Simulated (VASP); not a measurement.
# Gap, carriers and strain in TlBr, part 6 of 7

Aim: the gap of TlBr, the masses at its band edges and their response to strain. The start is a cell from a database of measured crystal structures.

VASP 6.6.1, plane waves and PAW; the level of theory is named at each step.

So far, least gap on mesh and path (eV): step 3 (bands on a dense mesh, PBE) 1.86; step 5 (bands with spin-orbit coupling, PBE, spin-orbit coupling) 1.35; step 8 (bands on the mesh of the strain series, PBE) 1.86; step 10 (bands of the strained cell, strain hydrostatic -0.5 %, PBE) 1.82; step 14 (bands of the strained cell, strain along x -0.5 %, PBE) 1.82.

## (16) Bands of the strained cell, strain along x 0.5 %

Level of this step: PBE; plane waves and PAW (Tl_d, Br) (VASP).

File INCAR:

```
SYSTEM = TlBr
PREC = Accurate
ENCUT = 400
EDIFF = 1E-06
NELM = 100
ISMEAR = 0
SIGMA = 0.02
LREAL = .FALSE.
ALGO = Normal
GGA = PE
NBANDS = 22
LORBIT = 11
LWAVE = .FALSE.
LCHARG = .FALSE.
KPAR = 4
ISIF = 2
```

File POSCAR:

```
TlBr
1.0
    3.9999000000      0.0000000000      0.0000000000
    0.0000000000      3.9800000000      0.0000000000
    0.0000000000      0.0000000000      3.9800000000
Tl Br
1 1
Direct
    0.0000000000      0.0000000000      0.0000000000
    0.5000000000      0.5000000000      0.5000000000
```

File KPOINTS:

```
Automatic mesh
0
Gamma
8 8 8
0 0 0
```

File KPOINTS_OPT:

```
Line mode
16
Line-mode
Reciprocal
  0.00000000   0.00000000   0.00000000 GAMMA
  0.00000000   0.00000000   0.50000000 X

  0.00000000   0.00000000   0.50000000 X
  0.00000000   0.50000000   0.50000000 M

  0.00000000   0.50000000   0.50000000 M
  0.00000000   0.00000000   0.00000000 GAMMA

  0.00000000   0.00000000   0.00000000 GAMMA
  0.50000000   0.00000000   0.00000000 Z

  0.50000000   0.00000000   0.00000000 Z
  0.50000000   0.00000000   0.50000000 R

  0.50000000   0.00000000   0.50000000 R
  0.50000000   0.50000000   0.50000000 A

  0.50000000   0.50000000   0.50000000 A
  0.50000000   0.00000000   0.00000000 Z

  0.00000000   0.00000000   0.50000000 X
  0.50000000   0.00000000   0.50000000 R

  0.00000000   0.50000000   0.50000000 M
  0.50000000   0.50000000   0.50000000 A
```

PAW data sets: Tl_d and Br (PBE family, release 64).

On the command line:

```sh
mpirun -np 4 vasp_std
```

The program printed:

```text
[... set-up lines as in an earlier step ...]
 entering main loop
       N       E                     dE             d eps       ncg     rms          rms(c)
DAV:   1     0.874092980858E+02    0.87409E+02   -0.81261E+03  3444   0.635E+02
DAV:   2    -0.254002969969E+01   -0.89949E+02   -0.86495E+02  4038   0.174E+02
DAV:   3    -0.578461983455E+01   -0.32446E+01   -0.32313E+01  4094   0.281E+01
DAV:   4    -0.580430761485E+01   -0.19688E-01   -0.19686E-01  3644   0.266E+00
[...]
DAV:  10    -0.553477572411E+01   -0.11815E-03   -0.25114E-04  3774   0.613E-02    0.197E-02
DAV:  11    -0.553477963885E+01   -0.39147E-05   -0.14594E-05  4000   0.208E-02    0.633E-03
DAV:  12    -0.553477998270E+01   -0.34386E-06   -0.15354E-06  3636   0.483E-03
   1 F= -.55347800E+01 E0= -.55347800E+01  d E =-.555362E-13
 Start KPOINTS_OPT (optional k-point list driver)
k-point batch [1-75\144]
       N       E                     dE             ncg
DAV:   1    -0.181096041664E+03   -0.25293E+05     3412
DAV:   2    -0.701616312493E+04   -0.68351E+04     3944
DAV:   3    -0.726999751887E+04   -0.25383E+03     4060
DAV:   4    -0.727148340379E+04   -0.14859E+01     3686
DAV:   5    -0.727150170680E+04   -0.18303E-01     4250
DAV:   6    -0.727150209219E+04   -0.38538E-03     3768
DAV:   7    -0.727150210190E+04   -0.97094E-05     4048
DAV:   8    -0.727150210227E+04   -0.37186E-06     2678
k-point batch [76-144\144]
       N       E                     dE             ncg
DAV:   1     0.254833297460E+04   -0.40904E+05     3236
DAV:   2    -0.343930588324E+04   -0.59876E+04     3706
DAV:   3    -0.363368152982E+04   -0.19438E+03     3766
DAV:   4    -0.363480094663E+04   -0.11194E+01     3452
DAV:   5    -0.363481558039E+04   -0.14634E-01     3724
DAV:   6    -0.363481589639E+04   -0.31600E-03     3518
DAV:   7    -0.363481590405E+04   -0.76625E-05     3374
DAV:   8    -0.363481590443E+04   -0.37640E-06     2496
```

It took 53 s on 4 MPI ranks of AMD EPYC 7R43, shared host; peak memory 0.89 GiB.

From OUTCAR (step 16):

```text
  Total        0.3720780      0.4208489      0.4208489      0.0000000      0.0000000      0.0000000
  in kB        9.4086917     10.6419563     10.6419563      0.0000000      0.0000000      0.0000000
  external PRESSURE =      10.2308681 kB  Pullay stress =       0.0000000 kB

 POSITION                                       TOTAL-FORCE (eV/Angst)
 -----------------------------------------------------------------------------------
      0.00000      0.00000      0.00000         0.000000      0.000000      0.000000
      1.99995      1.99000      1.99000         0.000000      0.000000      0.000000
 -----------------------------------------------------------------------------------
    total drift:                               -0.000000      0.000000      0.000000

  FREE ENERGIE OF THE ION-ELECTRON SYSTEM (eV)
  ---------------------------------------------------
  free  energy   TOTEN  =        -5.5347799827 eV

  energy  without entropy=       -5.5347799827  energy(sigma->0) =       -5.53477998

[... 2 parts as in an earlier step ...]

[... 1 further part left out ...]
[key lines of the parts left out:]
E-fermi :   2.4264
```

The electronic bands at the labelled points (eV, zero at the valence-band top; v1 is the highest filled band, c1 the lowest empty one):

```csv
point,v4,v3,v2,v1,c1,c2,c3,c4
Γ,-4.65,-1.31,-1.28,-1.28,7.00,7.04,7.17,7.22
0.47 of the way,-5.04,-1.10,-1.07,-0.97,4.29,6.51,6.58,7.34
X,-5.51,-0.81,-0.78,-0.01,1.86,5.72,5.80,8.01
0.47 of the way,-5.04,-1.97,-0.98,-0.77,3.24,5.14,6.26,8.66
M,-3.73,-2.90,-2.90,-0.73,4.84,4.84,7.33,7.67
0.53 of the way,-4.97,-2.07,-0.96,-0.34,3.75,5.50,6.46,8.52
Γ,-4.65,-1.31,-1.28,-1.28,7.00,7.04,7.17,7.22
0.47 of the way,-5.05,-1.07,-1.07,-0.97,4.29,6.56,6.56,7.36
Z,-5.53,-0.79,-0.79,0.00,1.89,5.77,5.77,8.02
0.47 of the way,-5.06,-1.98,-0.98,-0.75,3.28,5.14,6.32,8.67
R,-3.76,-2.91,-2.90,-0.70,4.85,4.89,7.38,7.70
0.47 of the way,-3.40,-2.53,-2.52,-1.31,3.55,3.58,4.36,9.48
A,-2.76,-1.91,-1.91,-1.89,2.15,2.15,2.18,12.73
0.47 of the way,-4.33,-2.09,-1.49,-1.47,3.32,3.64,5.53,9.81
Z,-5.53,-0.79,-0.79,0.00,1.89,5.77,5.77,8.02
jump to X,-5.51,-0.81,-0.78,-0.01,1.86,5.72,5.80,8.01
0.47 of the way,-5.04,-1.98,-1.00,-0.75,3.25,5.15,6.34,8.64
R,-3.76,-2.91,-2.90,-0.70,4.85,4.89,7.38,7.70
jump to M,-3.73,-2.90,-2.90,-0.73,4.84,4.84,7.33,7.67
0.47 of the way,-3.38,-2.52,-2.52,-1.31,3.54,3.54,4.35,9.42
A,-2.76,-1.91,-1.91,-1.89,2.15,2.15,2.18,12.73
```

Of the projections kept (Tl, Br), the largest for each band there; the rest of the weight can lie on other orbitals:

```csv
point,v4,v3,v2,v1,c1,c2,c3,c4
Γ,Tl 0.89,Br 0.96,Br 0.96,Br 0.96,Br 0.55,Br 0.55,Tl 0.78,Tl 0.79
X,Tl 0.78,Br 0.98,Br 0.98,Br 0.63,Tl 0.78,Tl 0.90,Tl 0.90,Br 1.00
M,Tl 0.99,Br 0.89,Br 0.89,Br 1.00,Tl 0.56,Tl 0.56,Tl 1.00,Br 0.65
Γ,Tl 0.89,Br 0.96,Br 0.96,Br 0.96,Br 0.55,Br 0.55,Tl 0.78,Tl 0.79
Z,Tl 0.78,Br 0.98,Br 0.98,Br 0.64,Tl 0.78,Tl 0.90,Tl 0.90,Br 1.00
R,Tl 0.99,Br 0.89,Br 0.89,Br 1.00,Tl 0.55,Tl 0.56,Tl 1.00,Br 0.66
```

The electronic bands as a text plot (rows in eV, shown from -5.5 to 7.2 only):

```
    7.0 |++       ++ ++   +++++       + +                +
    6.4 |  ++    +     +++ +   +    ++            ++    +   +
    5.9 | +  ++++        ++  +  ++++     +          ++++
    5.4 |       ++     ++ +   +    ++            +  +  +
    4.8 |         +++++              ++++          +    ++++ +
    4.3 |  +      +  +   +            +  ++     +        +  +
    3.8 |             +++      +     +    +    + ++     +    ++
    3.2 |   +    +                  +      +    ++            +
    2.7 |       +               +  +       ++ +++  +   +       +
    2.2 |    +++                 ++         +++     + +         +
    1.6 |                                            +
    1.1 |
    0.6 |
    0.0 |     **                 **                 ***
   -0.5 |   **  *  *** ****     *  *****           *   *****
   -1.0 |**********   ***************   **        *******   **
   -1.5 |*      * *   *   ***      ***    **   *** *   *      **
   -2.1 |        *      **            *    ********     **     **
   -2.6 |         ** ***             ******  *           ** *** *
   -3.1 |           *                  ** *** **           *  **
   -3.7 |           *                  ***      *          ***
   -4.2 |          * *                *          *        *
   -4.7 |**       *   *********      *            *     **
   -5.3 |  *******             ******              *****
         Γ    X     M       Γ     Z    R     A      Z|X   R|M   A
```

On this path the gap is indirect, 1.86 eV, with the valence top at Z and the conduction bottom at X. The least direct gap is 1.87 eV.

## (17) Deformation of the gap

This step: gap under strain, PBE; plane waves and PAW (VASP 6.6.1).

The slopes are differences of the gaps above.

No new run; the numbers come from the runs before.

Linear strain along the axis, or along all three; slopes differ where strain splits an edge or moves it to another point. Gap under strain:

```csv
strain,gap at -0.5 % (eV),gap unstrained (eV),gap at +0.5 % (eV),slope under compression (eV per unit strain),slope under tension (eV per unit strain)
hydrostatic,1.821,1.861,1.901,8.18,7.9
along x,1.823,1.861,1.855,7.64,-1.22
```

## (18) Orbitals for bands with HSE06

This step: PBE; plane waves and PAW (Tl_d, Br) (VASP 6.6.1).

The hybrid starts from PBE orbitals, which saves many expensive cycles.

File INCAR:

```
SYSTEM = TlBr
PREC = Accurate
ENCUT = 400
EDIFF = 1E-05
NELM = 100
ISMEAR = 0
SIGMA = 0.02
LREAL = .FALSE.
ALGO = Normal
GGA = PE
NBANDS = 16
LORBIT = 11
LWAVE = .TRUE.
LCHARG = .FALSE.
KPAR = 4
```

Changes to POSCAR since step 16:

```diff
@@ -2,3 +2,3 @@
 1.0
-    3.9999000000      0.0000000000      0.0000000000
+    3.9800000000      0.0000000000      0.0000000000
     0.0000000000      3.9800000000      0.0000000000
```

File KPOINTS:

```
Automatic mesh
0
Gamma
4 4 4
0 0 0
```

On the command line:

```sh
mpirun -np 4 vasp_std
```

The program printed:

```text
[... set-up lines as in an earlier step ...]
 entering main loop
       N       E                     dE             d eps       ncg     rms          rms(c)
DAV:   1     0.812618449355E+02    0.81262E+02   -0.86680E+03   336   0.879E+02
DAV:   2    -0.323509770049E+01   -0.84497E+02   -0.79381E+02   424   0.204E+02
DAV:   3    -0.578051906760E+01   -0.25454E+01   -0.25419E+01   376   0.323E+01
DAV:   4    -0.579216990799E+01   -0.11651E-01   -0.11650E-01   400   0.274E+00
DAV:   5    -0.579229834291E+01   -0.12843E-03   -0.12843E-03   368   0.261E-01    0.276E+00
DAV:   6    -0.554648535918E+01    0.24581E+00   -0.38191E-01   328   0.314E+00    0.161E+00
DAV:   7    -0.551987367604E+01    0.26612E-01   -0.12250E-01   360   0.156E+00    0.862E-01
DAV:   8    -0.552047355145E+01   -0.59988E-03   -0.15067E-02   376   0.826E-01    0.159E-01
DAV:   9    -0.552028850780E+01    0.18504E-03   -0.10708E-03   360   0.180E-01    0.718E-02
DAV:  10    -0.552041320774E+01   -0.12470E-03   -0.22451E-04   320   0.824E-02    0.172E-02
DAV:  11    -0.552041479822E+01   -0.15905E-05   -0.18382E-05   304   0.311E-02
   1 F= -.55204148E+01 E0= -.55204148E+01  d E =-.352740E-26
 writing wavefunctions
```

Run time: 5.2 s. Hardware: 4 MPI ranks; peak memory 0.48 GiB; 18 s of CPU time.

OUTCAR, selected parts (step 18):

```text
   k-points           NKPTS =     10   k-points in BZ     NKDIM =     10   number of bands    NBANDS=     16

   NELECT =      20.0000    total number of electrons

 E-fermi :   2.5359

 k-point     1 :       0.0000    0.0000    0.0000
  band No.  band energies     occupation
    ...
      6      -7.5500      2.00000
      7      -2.2682      2.00000
      8       1.0910      2.00000
      9       1.0910      2.00000
     10       1.0910      2.00000
     11       9.4020      0.00000
     12       9.4020      0.00000
     13       9.6119      0.00000
     14       9.6119      0.00000
     15       9.6119      0.00000
    ...

  Total        0.5096612      0.5096612      0.5096612      0.0000000      0.0000000     -0.0000000
  in kB       12.9521830     12.9521830     12.9521830      0.0000000      0.0000000     -0.0000000
  external PRESSURE =      12.9521830 kB  Pullay stress =       0.0000000 kB

  FREE ENERGIE OF THE ION-ELECTRON SYSTEM (eV)
  ---------------------------------------------------
  free  energy   TOTEN  =        -5.5204147982 eV

  energy  without entropy=       -5.5204147982  energy(sigma->0) =       -5.52041480

[... 7 parts as in an earlier step ...]

[... 10 further parts left out ...]
```

A gap read on the k-mesh alone can miss the band edges.

This step gave:

```
SCF cycles                     : 11
bands                          : 16
irreducible k-points           : 10
symmetry operations            : 48
free energy (TOTEN)            : -5.520 eV
Fermi energy                   : 2.536 eV
pressure                       : 1.295 GPa
conduction bottom at k         : 0.5, 0, 0
least direct gap at k          : 0.5, 0, 0
least direct gap on the k-mesh : 1.855 eV
```

At this level the gap is 1.85 eV on the k-mesh of the self-consistent run, which can miss the band edges.

(Continued in part 7 of 7.)

[Lines on the potential files, build, host, timing and source positions are cut from VASP's logs without a mark.]

[Logs are printed without paths, hosts, clocks, repeated set-up lines and the standing remarks that a program may print on its own settings, such as how far it seeks lower states.]

[Hosts, paths, dates, database ids (printed as entryN), source tags and the programs' standing remarks are cut or masked in the printed files.]

[In band tables of VASP the shares of atoms and orbitals are scaled to a sum of 1 inside the atoms' spheres.]
